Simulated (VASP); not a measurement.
# MnAu (Pm-3m) in VASP: further runs, part 8 of 8

VASP 6.6.1. The steps go on from the part before.

### 107 Equation of state, LDA, collinear spin, ferromagnetic start, 17.00 Å³/atom

Input file INCAR:

```
SYSTEM = MnAu
PREC = Accurate ; ENCUT = 900
EDIFF = 1E-6 ; ISMEAR = -1
SIGMA = 0.15 ; LREAL = .FALSE.
LASPH = .TRUE. ; NELM = 100
ALGO = Normal ; ISIF = 2
LWAVE = .FALSE. ; LCHARG = .FALSE.
ISPIN = 2 ; MAGMOM = 0 4
LORBIT = 11 ; LMAXMIX = 4
ADDGRID = .FALSE.
```

Input file KPOINTS:

```
Automatic mesh
0
G
  11 11 11
  0 0 0
```

Input file POSCAR:

```
MnAu
1.0
    3.2395201165      0.0000000000      0.0000000000
    0.0000000000      3.2395201165      0.0000000000
    0.0000000000      0.0000000000      3.2395201165
Au Mn
1 1
Direct
    0.0000000000      0.0000000000      0.0000000000
    0.5000000000      0.5000000000      0.5000000000
```

The run is started by

```sh
$ cat potpaw_LDA.64/Au/POTCAR potpaw_LDA.64/Mn_pv/POTCAR > POTCAR
$ mpirun -np 1 vasp_std > vasp.out
```

It took 94 s on 1 thread of Intel Xeon Platinum 8259CL at 2.50GHz (Skylake/Cascade Lake), shared host; peak memory 0.25 GiB.

These settings aren't checked as converged: the numbers below hold their error.

What came out:

```yaml
Free_energy: -13.7917 eV
Pressure: -14.1 GPa
Band_gap_on_the_k_mesh: none (metal or under the smearing width)
Net_moment: 4.01 μB per cell
Site_moments: Au +0.07; Mn +3.76 μB
Valence_electrons_inside_the_program's_atomic_spheres: Au 9.69; Mn 11.41
```

### 108 Equation of state, LDA, collinear spin, ferromagnetic start, 16.01 Å³/atom

Changes to INCAR since step 107:

```diff
@@ -1,3 +1,3 @@
 SYSTEM = MnAu
-PREC = Accurate ; ENCUT = 900
+PREC = Accurate ; ENCUT = 550
 EDIFF = 1E-6 ; ISMEAR = -1
```

Input file KPOINTS:

```
Automatic mesh
0
G
  15 15 15
  0 0 0
```

Input file POSCAR:

```
MnAu
1.0
    3.1753542579      0.0000000000      0.0000000000
    0.0000000000      3.1753542579      0.0000000000
    0.0000000000      0.0000000000      3.1753542579
Au Mn
1 1
Direct
    0.0000000000      0.0000000000      0.0000000000
    0.5000000000      0.5000000000      0.5000000000
```

Potentials or basis: VASP PAW LDA potentials, release 64 (Au, Mn_pv).

The run is started by

```sh
$ cat potpaw_LDA.64/Au/POTCAR potpaw_LDA.64/Mn_pv/POTCAR > POTCAR
$ mpirun -np 1 vasp_std > vasp.out
```

Wall time 88 s (1 thread of Intel Xeon Platinum 8259CL at 2.50GHz (Skylake/Cascade Lake), shared host); peak memory 0.23 GiB.

The run converged, but some of its settings lie outside the range that counts as converged, so its numbers aren't taken as properties of the crystal.

Results:

```
Free energy                                           : -13.9335 eV
Pressure                                              : -8.6 GPa
Band gap on the k mesh                                : none (metal or under the smearing width)
Net moment                                            : 3.90 μB per cell
Site moments                                          : Au +0.09; Mn +3.65 μB
Valence electrons inside the program's atomic spheres : Au 9.75; Mn 11.48
```

### 109 Equation of state, LDA, collinear spin, ferromagnetic start, 17.00 Å³/atom

INCAR is that of step 108.

KPOINTS is that of step 108.

Input file POSCAR:

```
MnAu
1.0
    3.2395201165      0.0000000000      0.0000000000
    0.0000000000      3.2395201165      0.0000000000
    0.0000000000      0.0000000000      3.2395201165
Au Mn
1 1
Direct
    0.0000000000      0.0000000000      0.0000000000
    0.5000000000      0.5000000000      0.5000000000
```

The run is started by

```sh
$ cat potpaw_LDA.64/Au/POTCAR potpaw_LDA.64/Mn_pv/POTCAR > POTCAR
$ mpirun -np 1 vasp_std > vasp.out
```

Run time: 2.6 min. Hardware: 1 thread of Intel Xeon Platinum 8259CL at 2.50GHz (Skylake/Cascade Lake), shared host; peak memory 0.25 GiB.

The run converged, but some of its settings lie outside the range that counts as converged, so its numbers aren't taken as properties of the crystal.

What came out:

```
Free energy                                           : -13.7922 eV
Pressure                                              : -14.1 GPa
Band gap on the k mesh                                : none (metal or under the smearing width)
Net moment                                            : 4.02 μB per cell
Site moments                                          : Au +0.07; Mn +3.76 μB
Valence electrons inside the program's atomic spheres : Au 9.69; Mn 11.41
```

### 110 Equation of state, LDA, collinear spin, ferromagnetic start, 16.01 Å³/atom

Changes to INCAR since step 109:

```diff
@@ -1,3 +1,3 @@
 SYSTEM = MnAu
-PREC = Accurate ; ENCUT = 550
+PREC = Low ; ENCUT = 550
 EDIFF = 1E-6 ; ISMEAR = -1
```

KPOINTS is that of step 109.

Input file POSCAR:

```
MnAu
1.0
    3.1753542579      0.0000000000      0.0000000000
    0.0000000000      3.1753542579      0.0000000000
    0.0000000000      0.0000000000      3.1753542579
Au Mn
1 1
Direct
    0.0000000000      0.0000000000      0.0000000000
    0.5000000000      0.5000000000      0.5000000000
```

The run is started by

```sh
$ cat potpaw_LDA.64/Au/POTCAR potpaw_LDA.64/Mn_pv/POTCAR > POTCAR
$ mpirun -np 1 vasp_std > vasp.out
```

Wall time 53 s (1 thread of Intel Xeon Platinum 8259CL at 2.50GHz (Skylake/Cascade Lake), shared host); peak memory 0.2 GiB.

The run converged, but some of its settings lie outside the range that counts as converged, so its numbers aren't taken as properties of the crystal.

Results:

```yaml
Free_energy: -13.9372 eV
Pressure: -8.3 GPa
Band_gap_on_the_k_mesh: none (metal or under the smearing width)
Net_moment: 3.90 μB per cell
Site_moments: Au +0.09; Mn +3.65 μB
Valence_electrons_inside_the_program's_atomic_spheres: Au 9.75; Mn 11.48
```

### 111 Equation of state, LDA, collinear spin, ferromagnetic start, 17.00 Å³/atom

INCAR is that of step 110.

KPOINTS is that of step 110.

Input file POSCAR:

```
MnAu
1.0
    3.2395201165      0.0000000000      0.0000000000
    0.0000000000      3.2395201165      0.0000000000
    0.0000000000      0.0000000000      3.2395201165
Au Mn
1 1
Direct
    0.0000000000      0.0000000000      0.0000000000
    0.5000000000      0.5000000000      0.5000000000
```

Potentials or basis: VASP PAW LDA potentials, release 64 (Au, Mn_pv).

The run is started by

```sh
$ cat potpaw_LDA.64/Au/POTCAR potpaw_LDA.64/Mn_pv/POTCAR > POTCAR
$ mpirun -np 1 vasp_std > vasp.out
```

Wall time 68 s (1 thread of Intel Xeon Platinum 8259CL at 2.50GHz (Skylake/Cascade Lake), shared host); peak memory 0.21 GiB.

These settings aren't checked as converged: the numbers below hold their error.

Results:

```yaml
Free_energy: -13.7898 eV
Pressure: -14.2 GPa
Band_gap_on_the_k_mesh: none (metal or under the smearing width)
Net_moment: 4.02 μB per cell
Site_moments: Au +0.07; Mn +3.76 μB
Valence_electrons_inside_the_program's_atomic_spheres: Au 9.69; Mn 11.41
```

### 112 Equation of state, LDA, collinear spin, ferromagnetic start, 16.01 Å³/atom

Changes to INCAR since step 111:

```diff
@@ -1,3 +1,3 @@
 SYSTEM = MnAu
-PREC = Low ; ENCUT = 550
+PREC = Normal ; ENCUT = 550
 EDIFF = 1E-6 ; ISMEAR = -1
```

KPOINTS is that of step 111.

Input file POSCAR:

```
MnAu
1.0
    3.1753542579      0.0000000000      0.0000000000
    0.0000000000      3.1753542579      0.0000000000
    0.0000000000      0.0000000000      3.1753542579
Au Mn
1 1
Direct
    0.0000000000      0.0000000000      0.0000000000
    0.5000000000      0.5000000000      0.5000000000
```

The run is started by

```sh
$ cat potpaw_LDA.64/Au/POTCAR potpaw_LDA.64/Mn_pv/POTCAR > POTCAR
$ mpirun -np 1 vasp_std > vasp.out
```

It took 66 s on 1 thread of Intel Xeon Platinum 8259CL at 2.50GHz (Skylake/Cascade Lake), shared host; peak memory 0.21 GiB.

These settings aren't checked as converged: the numbers below hold their error.

What came out:

```yaml
Free_energy: -13.9334 eV
Pressure: -8.6 GPa
Band_gap_on_the_k_mesh: none (metal or under the smearing width)
Net_moment: 3.90 μB per cell
Site_moments: Au +0.09; Mn +3.65 μB
Valence_electrons_inside_the_program's_atomic_spheres: Au 9.75; Mn 11.48
```

### 113 Equation of state, LDA, collinear spin, ferromagnetic start, 17.00 Å³/atom

INCAR is that of step 112.

KPOINTS is that of step 112.

Input file POSCAR:

```
MnAu
1.0
    3.2395201165      0.0000000000      0.0000000000
    0.0000000000      3.2395201165      0.0000000000
    0.0000000000      0.0000000000      3.2395201165
Au Mn
1 1
Direct
    0.0000000000      0.0000000000      0.0000000000
    0.5000000000      0.5000000000      0.5000000000
```

The run is started by

```sh
$ cat potpaw_LDA.64/Au/POTCAR potpaw_LDA.64/Mn_pv/POTCAR > POTCAR
$ mpirun -np 1 vasp_std > vasp.out
```

Run time: 67 s. Hardware: 1 thread of Intel Xeon Platinum 8259CL at 2.50GHz (Skylake/Cascade Lake), shared host; peak memory 0.23 GiB.

The run converged, but some of its settings lie outside the range that counts as converged, so its numbers aren't taken as properties of the crystal.

Results:

* Free energy: -13.7920 eV
* Pressure: -14.1 GPa
* Band gap on the k mesh: none (metal or under the smearing width)
* Net moment: 4.02 μB per cell
* Site moments: Au +0.07; Mn +3.76 μB
* Valence electrons inside the program's atomic spheres: Au 9.69; Mn 11.41

### 114 Equation of state, LDA, collinear spin, ferromagnetic start, 16.01 Å³/atom

Input file INCAR:

```
SYSTEM = MnAu
PREC = Accurate ; ENCUT = 550
EDIFF = 1E-6 ; ISMEAR = -1
SIGMA = 0.15 ; LREAL = Auto
LASPH = .TRUE. ; NELM = 100
ALGO = Normal ; ISIF = 2
LWAVE = .FALSE. ; LCHARG = .FALSE.
ISPIN = 2 ; MAGMOM = 0 4
LORBIT = 11 ; LMAXMIX = 4
ADDGRID = .FALSE.
```

KPOINTS is that of step 113.

Input file POSCAR:

```
MnAu
1.0
    3.1753542579      0.0000000000      0.0000000000
    0.0000000000      3.1753542579      0.0000000000
    0.0000000000      0.0000000000      3.1753542579
Au Mn
1 1
Direct
    0.0000000000      0.0000000000      0.0000000000
    0.5000000000      0.5000000000      0.5000000000
```

Potentials or basis: VASP PAW LDA potentials, release 64 (Au, Mn_pv).

The run is started by

```sh
$ cat potpaw_LDA.64/Au/POTCAR potpaw_LDA.64/Mn_pv/POTCAR > POTCAR
$ mpirun -np 1 vasp_std > vasp.out
```

Wall time 3.6 min (1 thread of Intel Xeon Platinum 8259CL at 2.50GHz (Skylake/Cascade Lake), shared host); peak memory 0.2 GiB.

The run converged, but some of its settings lie outside the range that counts as converged, so its numbers aren't taken as properties of the crystal.

What came out:

```
Free energy                                           : -13.9349 eV
Pressure                                              : -8.7 GPa
Band gap on the k mesh                                : none (metal or under the smearing width)
Net moment                                            : 3.90 μB per cell
Site moments                                          : Au +0.09; Mn +3.65 μB
Valence electrons inside the program's atomic spheres : Au 9.75; Mn 11.48
```

### 115 Equation of state, LDA, collinear spin, ferromagnetic start, 17.00 Å³/atom

INCAR is that of step 114.

KPOINTS is that of step 114.

Input file POSCAR:

```
MnAu
1.0
    3.2395201165      0.0000000000      0.0000000000
    0.0000000000      3.2395201165      0.0000000000
    0.0000000000      0.0000000000      3.2395201165
Au Mn
1 1
Direct
    0.0000000000      0.0000000000      0.0000000000
    0.5000000000      0.5000000000      0.5000000000
```

The run is started by

```sh
$ cat potpaw_LDA.64/Au/POTCAR potpaw_LDA.64/Mn_pv/POTCAR > POTCAR
$ mpirun -np 1 vasp_std > vasp.out
```

It took 6.7 min on 1 thread of Intel Xeon Platinum 8259CL at 2.50GHz (Skylake/Cascade Lake), shared host; peak memory 0.22 GiB.

The run converged, but some of its settings lie outside the range that counts as converged, so its numbers aren't taken as properties of the crystal.

Results:

```
Free energy                                           : -13.7935 eV
Pressure                                              : -14.0 GPa
Band gap on the k mesh                                : none (metal or under the smearing width)
Net moment                                            : 4.02 μB per cell
Site moments                                          : Au +0.07; Mn +3.76 μB
Valence electrons inside the program's atomic spheres : Au 9.69; Mn 11.41
```

### 116 Equation of state, LDA, collinear spin, ferromagnetic start, 16.01 Å³/atom

Changes to INCAR since step 115:

```diff
@@ -2,4 +2,4 @@
 PREC = Accurate ; ENCUT = 550
-EDIFF = 1E-6 ; ISMEAR = -1
-SIGMA = 0.15 ; LREAL = Auto
+EDIFF = 1E-4 ; ISMEAR = -1
+SIGMA = 0.15 ; LREAL = .FALSE.
 LASPH = .TRUE. ; NELM = 100
```

KPOINTS is that of step 115.

Input file POSCAR:

```
MnAu
1.0
    3.1753542579      0.0000000000      0.0000000000
    0.0000000000      3.1753542579      0.0000000000
    0.0000000000      0.0000000000      3.1753542579
Au Mn
1 1
Direct
    0.0000000000      0.0000000000      0.0000000000
    0.5000000000      0.5000000000      0.5000000000
```

The run is started by

```sh
$ cat potpaw_LDA.64/Au/POTCAR potpaw_LDA.64/Mn_pv/POTCAR > POTCAR
$ mpirun -np 1 vasp_std > vasp.out
```

It took 99 s on 1 thread of Intel Xeon Platinum 8259CL at 2.50GHz (Skylake/Cascade Lake), shared host; peak memory 0.23 GiB.

These settings aren't checked as converged: the numbers below hold their error.

What came out:

* Free energy: -13.9335 eV
* Pressure: -8.5 GPa
* Band gap on the k mesh: none (metal or under the smearing width)
* Net moment: 3.90 μB per cell
* Site moments: Au +0.09; Mn +3.65 μB
* Valence electrons inside the program's atomic spheres: Au 9.75; Mn 11.48

### 117 Equation of state, LDA, collinear spin, ferromagnetic start, 17.00 Å³/atom

INCAR is that of step 116.

KPOINTS is that of step 116.

Input file POSCAR:

```
MnAu
1.0
    3.2395201165      0.0000000000      0.0000000000
    0.0000000000      3.2395201165      0.0000000000
    0.0000000000      0.0000000000      3.2395201165
Au Mn
1 1
Direct
    0.0000000000      0.0000000000      0.0000000000
    0.5000000000      0.5000000000      0.5000000000
```

Potentials or basis: VASP PAW LDA potentials, release 64 (Au, Mn_pv).

The run is started by

```sh
$ cat potpaw_LDA.64/Au/POTCAR potpaw_LDA.64/Mn_pv/POTCAR > POTCAR
$ mpirun -np 1 vasp_std > vasp.out
```

Run time: 3.2 min. Hardware: 1 thread of Intel Xeon Platinum 8259CL at 2.50GHz (Skylake/Cascade Lake), shared host; peak memory 0.25 GiB.

These settings aren't checked as converged: the numbers below hold their error.

What came out:

* Free energy: -13.7922 eV
* Pressure: -14.1 GPa
* Band gap on the k mesh: none (metal or under the smearing width)
* Net moment: 4.02 μB per cell
* Site moments: Au +0.07; Mn +3.76 μB
* Valence electrons inside the program's atomic spheres: Au 9.69; Mn 11.41

### 118 Equation of state, LDA, collinear spin, ferromagnetic start, 16.01 Å³/atom

Changes to INCAR since step 117:

```diff
@@ -1,4 +1,4 @@
 SYSTEM = MnAu
-PREC = Accurate ; ENCUT = 550
-EDIFF = 1E-4 ; ISMEAR = -1
+PREC = Accurate ; ENCUT = 450
+EDIFF = 1E-6 ; ISMEAR = -1
 SIGMA = 0.15 ; LREAL = .FALSE.
```

Input file KPOINTS:

```
Automatic mesh
0
G
  18 18 18
  0 0 0
```

Input file POSCAR:

```
MnAu
1.0
    3.1753542579      0.0000000000      0.0000000000
    0.0000000000      3.1753542579      0.0000000000
    0.0000000000      0.0000000000      3.1753542579
Au Mn
1 1
Direct
    0.0000000000      0.0000000000      0.0000000000
    0.5000000000      0.5000000000      0.5000000000
```

The run is started by

```sh
$ cat potpaw_LDA.64/Au/POTCAR potpaw_LDA.64/Mn_pv/POTCAR > POTCAR
$ mpirun -np 1 vasp_std > vasp.out
```

Wall time 2.3 min (1 thread of Intel Xeon Platinum 8259CL at 2.50GHz (Skylake/Cascade Lake), shared host); peak memory 0.27 GiB.

The run converged, but some of its settings lie outside the range that counts as converged, so its numbers aren't taken as properties of the crystal.

What came out:

```
Free energy                                           : -13.9330 eV
Pressure                                              : -8.9 GPa
Band gap on the k mesh                                : none (metal or under the smearing width)
Net moment                                            : 3.90 μB per cell
Site moments                                          : Au +0.09; Mn +3.65 μB
Valence electrons inside the program's atomic spheres : Au 9.74; Mn 11.48
```

### 119 The reference run

An earlier run on the cell as given: functional PBEsol; potentials or basis VASP PAW PBE potentials, release 64 (Au, Mn_pv); cutoff 520 eV; k mesh 8 × 8 × 8; occupations fermi-dirac, width 0.05 eV; collinear spin, ferromagnetic start; starting moments [0.0, 4.0] μB.

- Pressure: -6.0 GPa
- Band gap on the k mesh: none (metal or under the smearing width)
- Net moment: 4.07 μB per cell
- Site moments: Au +0.05; Mn +3.86 μB
- Valence electrons inside the program's atomic spheres: Au 9.72; Mn 11.41
